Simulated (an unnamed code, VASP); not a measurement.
**Cross-check of HfS2 between VASP and the unnamed code**

Aim: how closely do two programs agree when they are given the same cell, functional and k mesh? The cell is taken from a series of runs on this material, whose earlier steps may have relaxed, scaled, displaced or heated it; both programs get it as it stands.

Method: plane waves, with VASP 6.6.1 beside it; PBE with D3(BJ), in the unnamed code.

### Step 1. The structure

The structure is trigonal, space group P-3m1 (No. 164). The conventional cell has a = 3.625 Å, b = 3.625 Å, c = 5.936 Å, α = 90.00°, β = 90.00°, γ = 120.00°. Nearest to S lie 3 Hf at 2.55 Å. Nearest to Hf lie 6 S at 2.55 Å. Farther neighbours and most contacts between anions are not listed.

As a file:

```xyz
3
Lattice="3.6251 0.0000 0.0000 -1.8126 3.1394 0.0000 0.0000 0.0000 5.9357" Properties=species:S:1:pos:R:3 pbc="T T T"
S     1.8126    1.0465    4.4830
S     0.0000    2.0930    1.4527
Hf    0.0000    0.0000    0.0000
```

### Step 2. VASP: zone-centre phonons, PBE with D3(BJ)

Second derivatives magnify differences that forces hide, and they need a tight electronic threshold.

Lines of VASP's logs that name or quote its potential files are left out.

File INCAR:

```
SYSTEM = HfS2
PREC = Accurate
ENCUT = 500
EDIFF = 1E-08
NELM = 120
ISMEAR = 0
SIGMA = 0.01
LREAL = .FALSE.
ALGO = Normal
GGA = PE
IVDW = 12
NBANDS = 17
LASPH = .TRUE.
LORBIT = 11
LWAVE = .FALSE.
LCHARG = .FALSE.
ISIF = 2
IBRION = 6
NFREE = 2
POTIM = 0.015
NSW = 1
GGA_COMPAT = .FALSE.
EFERMI = MIDGAP
KPAR = 2
```

File POSCAR:

```
HfS2
1.0
    3.6251121061      0.0000000000      0.0000000000
   -1.8125560530      3.1394391755      0.0000000000
    0.0000000000      0.0000000000      5.9356996554
S Hf
2 1
Direct
    0.6666666667      0.3333333333      0.7552559154
    0.3333333333      0.6666666667      0.2447440846
    0.0000000000      0.0000000000      0.0000000000
```

File KPOINTS:

```
Automatic mesh
0
Gamma
9 9 6
0 0 0
```

Potentials, in the order of the species: S and Hf_pv (PBE family, release 64).

Command:

```
$ mpirun -np 2 vasp_std
```

Numbers of over 12 decimals in the logs are rounded to 6 here.

What it wrote:

```text
[banner, memory and clock lines left out]
running    2 mpi-ranks, on    1 nodes
 distrk:  each k-point on    1 cores,    2 groups
 distr:  one band on    1 cores,    1 groups

 POSCAR found type information on POSCAR S Hf
 POSCAR found :  2 types and       3 ions
 LDA part: xc-table for (Slater+PW92), standard interpolation
 POSCAR, INCAR and KPOINTS ok, starting setup
 FFT: planning ... GRIDC
 FFT: planning ... GRID_SOFT
 FFT: planning ... GRID
 WAVECAR not read
 entering main loop
       N       E                     dE             d eps       ncg     rms          rms(c)
DAV:   1     0.917758405855E+02    0.91776E+02   -0.10763E+04  2108   0.111E+03
DAV:   2    -0.193350815276E+02   -0.11111E+03   -0.10829E+03  2801   0.238E+02
DAV:   3    -0.246470269155E+02   -0.53119E+01   -0.52965E+01  2786   0.463E+01
DAV:   4    -0.247119405221E+02   -0.64914E-01   -0.64877E-01  2930   0.591E+00
DAV:   5    -0.247133138743E+02   -0.13734E-02   -0.13731E-02  2968   0.796E-01    0.490E+01
DAV:   6    -0.229956377792E+02    0.17177E+01   -0.47563E+00  2434   0.106E+01    0.366E+01
DAV:   7    -0.229543096967E+02    0.41328E-01   -0.16349E+00  2887   0.743E+00    0.354E+00
DAV:   8    -0.229008286385E+02    0.53481E-01   -0.24823E-01  2563   0.286E+00    0.176E+00
DAV:   9    -0.228973858004E+02    0.34428E-02   -0.27126E-02  2773   0.983E-01    0.692E-01
DAV:  10    -0.228975222892E+02   -0.13649E-03   -0.31345E-03  2612   0.301E-01    0.341E-01
DAV:  11    -0.228975877940E+02   -0.65505E-04   -0.12945E-04  2783   0.803E-02    0.178E-01
DAV:  12    -0.228975841850E+02    0.36090E-05   -0.31427E-05  2661   0.302E-02    0.263E-02
DAV:  13    -0.228975864582E+02   -0.22732E-05   -0.57129E-06  2712   0.139E-02    0.607E-03
DAV:  14    -0.228975866859E+02   -0.22773E-06   -0.67523E-07  2840   0.507E-03    0.387E-03
DAV:  15    -0.228975867417E+02   -0.55789E-07   -0.18408E-08  2539   0.766E-04    0.193E-03
DAV:  16    -0.228975867771E+02   -0.35416E-07   -0.30552E-08  2449   0.972E-04    0.665E-04
DAV:  17    -0.228975867670E+02    0.10113E-07   -0.53148E-10  1658   0.135E-04    0.763E-04
DAV:  18    -0.228975867637E+02    0.32767E-08   -0.40795E-10  1296   0.108E-04
   1 F= -.23875419E+02 E0= -.23875419E+02  d E =0.000000E+00
[... from here on, the cycles between the ionic steps are left out ...]
   2 F= -.23874893E+02 E0= -.23874893E+02  d E =0.000000E+00
   3 F= -.23874893E+02 E0= -.23874893E+02  d E =0.000000E+00
   4 F= -.23875302E+02 E0= -.23875302E+02  d E =0.000000E+00
   5 F= -.23873258E+02 E0= -.23873258E+02  d E =0.000000E+00
   6 F= -.23875015E+02 E0= -.23875015E+02  d E =0.000000E+00
   7 F= -.23875015E+02 E0= -.23875015E+02  d E =0.000000E+00
   8 F= -.23873641E+02 E0= -.23873641E+02  d E =0.000000E+00
 Finite differences progress:
  Degree of freedom:   4/  4
  Displacement:        1/  2
  Total:               7/  8
 bond charge predicted
       N       E                     dE             d eps       ncg     rms          rms(c)
DAV:   1    -0.228831270856E+02    0.12680E-01   -0.25888E+00  2116   0.124E+01    0.940E-01
DAV:   2    -0.228958704472E+02   -0.12743E-01   -0.15073E-01  2549   0.267E+00    0.422E-01
DAV:   3    -0.228959166456E+02   -0.46198E-04   -0.23410E-03  2796   0.399E-01    0.236E-01
DAV:   4    -0.228958177732E+02    0.98872E-04   -0.31831E-04  2895   0.104E-01    0.133E-01
DAV:   5    -0.228958043469E+02    0.13426E-04   -0.11752E-04  2676   0.760E-02    0.705E-02
DAV:   6    -0.228958062864E+02   -0.19395E-05   -0.96103E-06  2899   0.224E-02    0.408E-02
DAV:   7    -0.228958074144E+02   -0.11280E-05   -0.11210E-05  2306   0.171E-02    0.160E-02
DAV:   8    -0.228958070185E+02    0.39587E-06   -0.14670E-06  2341   0.691E-03    0.867E-03
DAV:   9    -0.228958070258E+02   -0.72837E-08   -0.38435E-07  2610   0.320E-03    0.281E-03
DAV:  10    -0.228958070368E+02   -0.11078E-07   -0.13157E-08  2100   0.726E-04    0.226E-03
DAV:  11    -0.228958070354E+02    0.14875E-08   -0.97067E-09  1628   0.620E-04
   9 F= -.23873641E+02 E0= -.23873641E+02  d E =0.000000E+00
 Finite differences progress:
  Degree of freedom:   4/  4
  Displacement:        2/  2
  Total:               8/  8
```

Hardware: 2 MPI ranks of Intel Xeon Platinum 8559C (Emerald Rapids), shared host.

Parts of OUTCAR (step 2):

```text
ion  position               nearest neighbor table
   1  0.667  0.333  0.755-   3 2.55   3 2.55   3 2.55
   2  0.333  0.667  0.245-   3 2.55   3 2.55   3 2.55
   3  0.000  0.000  0.000-   1 2.55   2 2.55   1 2.55   2 2.55   1 2.55   2 2.55

  LATTYP: Found a hexagonal cell.
 ALAT       =     3.6251121061
 C/A-ratio  =     1.6373837503

 Subroutine GETGRP returns: Found 12 space group operations
 (whereof 12 operations were pure point group operations)

The static configuration has the point symmetry D_3d.

 Found     62 irreducible k-points:

   k-points           NKPTS =     62   k-points in BZ     NKDIM =     62   number of bands    NBANDS=     17

   dimension x,y,z NGX =    28 NGY =   28 NGZ =   48
   dimension x,y,z NGXF=    56 NGYF=   56 NGZF=   96

   ENCUT  =  500.0 eV  36.75 Ry    6.06 a.u.   6.61  6.61 10.82*2*pi/ulx,y,z

   NELECT =      22.0000    total number of electrons

 k-points in reciprocal lattice and weights: Automatic mesh
   0.00000000  0.00000000  0.00000000       0.002
   0.11111111 -0.00000000  0.00000000       0.012
   0.22222222 -0.00000000  0.00000000       0.012
   0.33333333 -0.00000000  0.00000000       0.012
   0.44444444 -0.00000000  0.00000000       0.012
   0.11111111  0.11111111  0.00000000       0.012
   0.22222222  0.11111111  0.00000000       0.025
   0.33333333  0.11111111  0.00000000       0.025
   0.44444444  0.11111111  0.00000000       0.012
[...]
0.33333333  0.22222222  0.50000000       0.025
   0.33333333  0.33333333  0.50000000       0.004

 Edisp (eV)   -0.97783

 average (electrostatic) potential at core
       1 -87.3149       2 -87.2450       3 -39.3436

 E-fermi :   3.7381

 k-point     1 :       0.0000    0.0000    0.0000
  band No.  band energies     occupation
    ...
      7       0.4776      2.00000
      8       0.4776      2.00000
      9       3.1368      2.00000
     10       3.1368      2.00000
     11       3.1770      2.00000
     12       5.1961      0.00000
     13       5.1961      0.00000
     14       5.7702      0.00000
     15       8.5912      0.00000
     16       8.5912      0.00000
    ...

 k-point     2 :       0.1111   -0.0000    0.0000
  band No.  band energies     occupation
    ...
      7       0.3048      2.00000
      8       0.5506      2.00000
      9       2.2819      2.00000
     10       2.8053      2.00000
     11       3.1941      2.00000
     12       5.1913      0.00000
     13       5.5958      0.00000
     14       5.9944      0.00000
     15       8.2144      0.00000
     16       8.5761      0.00000
    ...

 k-point     3 :       0.2222   -0.0000    0.0000
  band No.  band energies     occupation
    ...
      7       0.0357      2.00000
      8       0.7057      2.00000
      9       0.8542      2.00000
     10       2.2888      2.00000
     11       2.8790      2.00000
     12       4.8957      0.00000
     13       6.2651      0.00000
     14       6.4988      0.00000
     15       8.4984      0.00000
     16       8.7398      0.00000
    ...

 Edisp (eV)   -0.97783

  Total      -0.68420    -0.68420    -0.64175    -0.00000     0.00000     0.00000
  in kB     -16.22736   -16.22736   -15.22062    -0.00000     0.00000     0.00000
  external pressure =      -15.89 kB  Pullay stress =        0.00 kB

  energy-cutoff  :      500.00
  volume of cell :       67.55
      direct lattice vectors                 reciprocal lattice vectors
     3.625112106  0.000000000  0.000000000     0.275853538  0.159264114  0.000000000
    -1.812556053  3.139439176  0.000000000     0.000000000  0.318528229  0.000000000
     0.000000000  0.000000000  5.935699655     0.000000000  0.000000000  0.168472136

 POSITION                                       TOTAL-FORCE (eV/Angst)
 -----------------------------------------------------------------------------------
      1.81256      1.04648      4.48297         0.000000     -0.000000     -0.051167
     -0.00000      2.09296      1.45273        -0.000000      0.000000     -0.185812
      0.00000      0.00000     -0.01500         0.000000     -0.000000      0.236979
 -----------------------------------------------------------------------------------
    total drift:                                0.000000      0.000000      0.000002

  FREE ENERGIE OF THE ION-ELECTRON SYSTEM (eV)
  ---------------------------------------------------
  free  energy   TOTEN  =       -23.8736413230 eV

  energy  without entropy=      -23.8736413230  energy(sigma->0) =      -23.87364132

 Eigenvectors and eigenvalues of the dynamical matrix
 ----------------------------------------------------

   1 f  =    9.709126 THz    61.004239 2PiTHz  323.861587 cm-1    40.153701 meV
             X         Y         Z           dx          dy          dz
      1.812556  1.046480  4.482972    -0.000000    0.000000   -0.707107
     -0.000000  2.092959  1.452727     0.000000    0.000000    0.707107
      0.000000  0.000000  0.000000     0.000000    0.000000    0.000000

   2 f  =    9.044395 THz    56.827607 2PiTHz  301.688529 cm-1    37.404594 meV
             X         Y         Z           dx          dy          dz
      1.812556  1.046480  4.482972    -0.000000   -0.000000    0.606447
     -0.000000  2.092959  1.452727    -0.000000   -0.000000    0.606447
      0.000000  0.000000  0.000000    -0.000000    0.000000   -0.514242

   3 f  =    7.590137 THz    47.690239 2PiTHz  253.179727 cm-1    31.390271 meV
             X         Y         Z           dx          dy          dz
      1.812556  1.046480  4.482972    -0.267707   -0.654471   -0.000000
     -0.000000  2.092959  1.452727     0.267707    0.654471    0.000000
      0.000000  0.000000  0.000000     0.000000    0.000000    0.000000

   4 f  =    7.590137 THz    47.690239 2PiTHz  253.179727 cm-1    31.390271 meV
             X         Y         Z           dx          dy          dz
      1.812556  1.046480  4.482972    -0.654471    0.267707    0.000000
     -0.000000  2.092959  1.452727     0.654471   -0.267707   -0.000000
      0.000000  0.000000  0.000000    -0.000000   -0.000000    0.000000

   5 f  =    4.315183 THz    27.113094 2PiTHz  143.939010 cm-1    17.846155 meV
             X         Y         Z           dx          dy          dz
      1.812556  1.046480  4.482972     0.229563    0.561241    0.000000
     -0.000000  2.092959  1.452727     0.229563    0.561241   -0.000000
      0.000000  0.000000  0.000000    -0.194747   -0.476122    0.000000

   6 f  =    4.315183 THz    27.113094 2PiTHz  143.939010 cm-1    17.846155 meV
             X         Y         Z           dx          dy          dz
      1.812556  1.046480  4.482972     0.561241   -0.229563   -0.000000
     -0.000000  2.092959  1.452727     0.561241   -0.229563    0.000000
      0.000000  0.000000  0.000000    -0.476122    0.194747    0.000000

   7 f/i=    0.001185 THz     0.007444 2PiTHz    0.039518 cm-1     0.004900 meV
             X         Y         Z           dx          dy          dz
      1.812556  1.046480  4.482972     0.000000    0.000000   -0.363624
     -0.000000  2.092959  1.452727     0.000000    0.000000   -0.363624
      0.000000  0.000000  0.000000     0.000000    0.000000   -0.857645

   8 f/i=    0.001416 THz     0.008898 2PiTHz    0.047239 cm-1     0.005857 meV
             X         Y         Z           dx          dy          dz
      1.812556  1.046480  4.482972     0.125309    0.341477    0.000000
     -0.000000  2.092959  1.452727     0.125309    0.341477    0.000000
      0.000000  0.000000  0.000000     0.295423    0.805051    0.000000

   9 f/i=    0.001416 THz     0.008898 2PiTHz    0.047239 cm-1     0.005857 meV
             X         Y         Z           dx          dy          dz
      1.812556  1.046480  4.482972    -0.341477    0.125309    0.000000
     -0.000000  2.092959  1.452727    -0.341477    0.125309    0.000000
      0.000000  0.000000  0.000000    -0.805051    0.295423    0.000000

 ELASTIC MODULI CONTR FROM IONIC RELAXATION (kBar)
 Direction    XX          YY          ZZ          XY          YZ          ZX
 --------------------------------------------------------------------------------
 XX        -441.3869   -298.4709   -620.4076     -0.0000    224.9974      0.0000
 YY        -298.4709   -441.3869   -620.4076     -0.0000   -224.9974     -0.0000
 ZZ        -620.4076   -620.4076  -1040.4852     -0.0000     -0.0000     -0.0000
 XY          -0.0000     -0.0000     -0.0000    -71.4580     -0.0000    224.9972
 YZ         224.9974   -224.9974     -0.0000     -0.0000   -708.4417     -0.0000
 ZX           0.0000     -0.0000     -0.0000    224.9972     -0.0000   -708.4408
 --------------------------------------------------------------------------------

 total charge
# of ion       s       p       d       tot
------------------------------------------
    1        1.342   2.427   0.000   3.769
    2        1.342   2.427   0.000   3.769
    3        0.310   6.523   1.432   8.265
--------------------------------------------------
tot          2.994  11.377   1.432  15.803

[... 3 further parts left out ...]
```

Harder data sets than Hf_pv exist (the GW ones), and pressures, volumes and forces can shift noticeably with them.

Levels, forces or a CONTCAR printed for this step are those of its last displaced cell, not of the structure at rest.

[end of part 1 of 2]

[Lines on the potential files, build, host, timing and source positions are cut from VASP's logs without a mark.]

[Logs are printed without paths, hosts, clocks, repeated set-up lines and the standing remarks that a program may print on its own settings, such as how far it seeks lower states.]

[Hosts, paths, dates, database ids (printed as entryN), source tags and the programs' standing remarks are cut or masked in the printed files.]

[VASP runs that did not converge can be left out without a line of their own.]
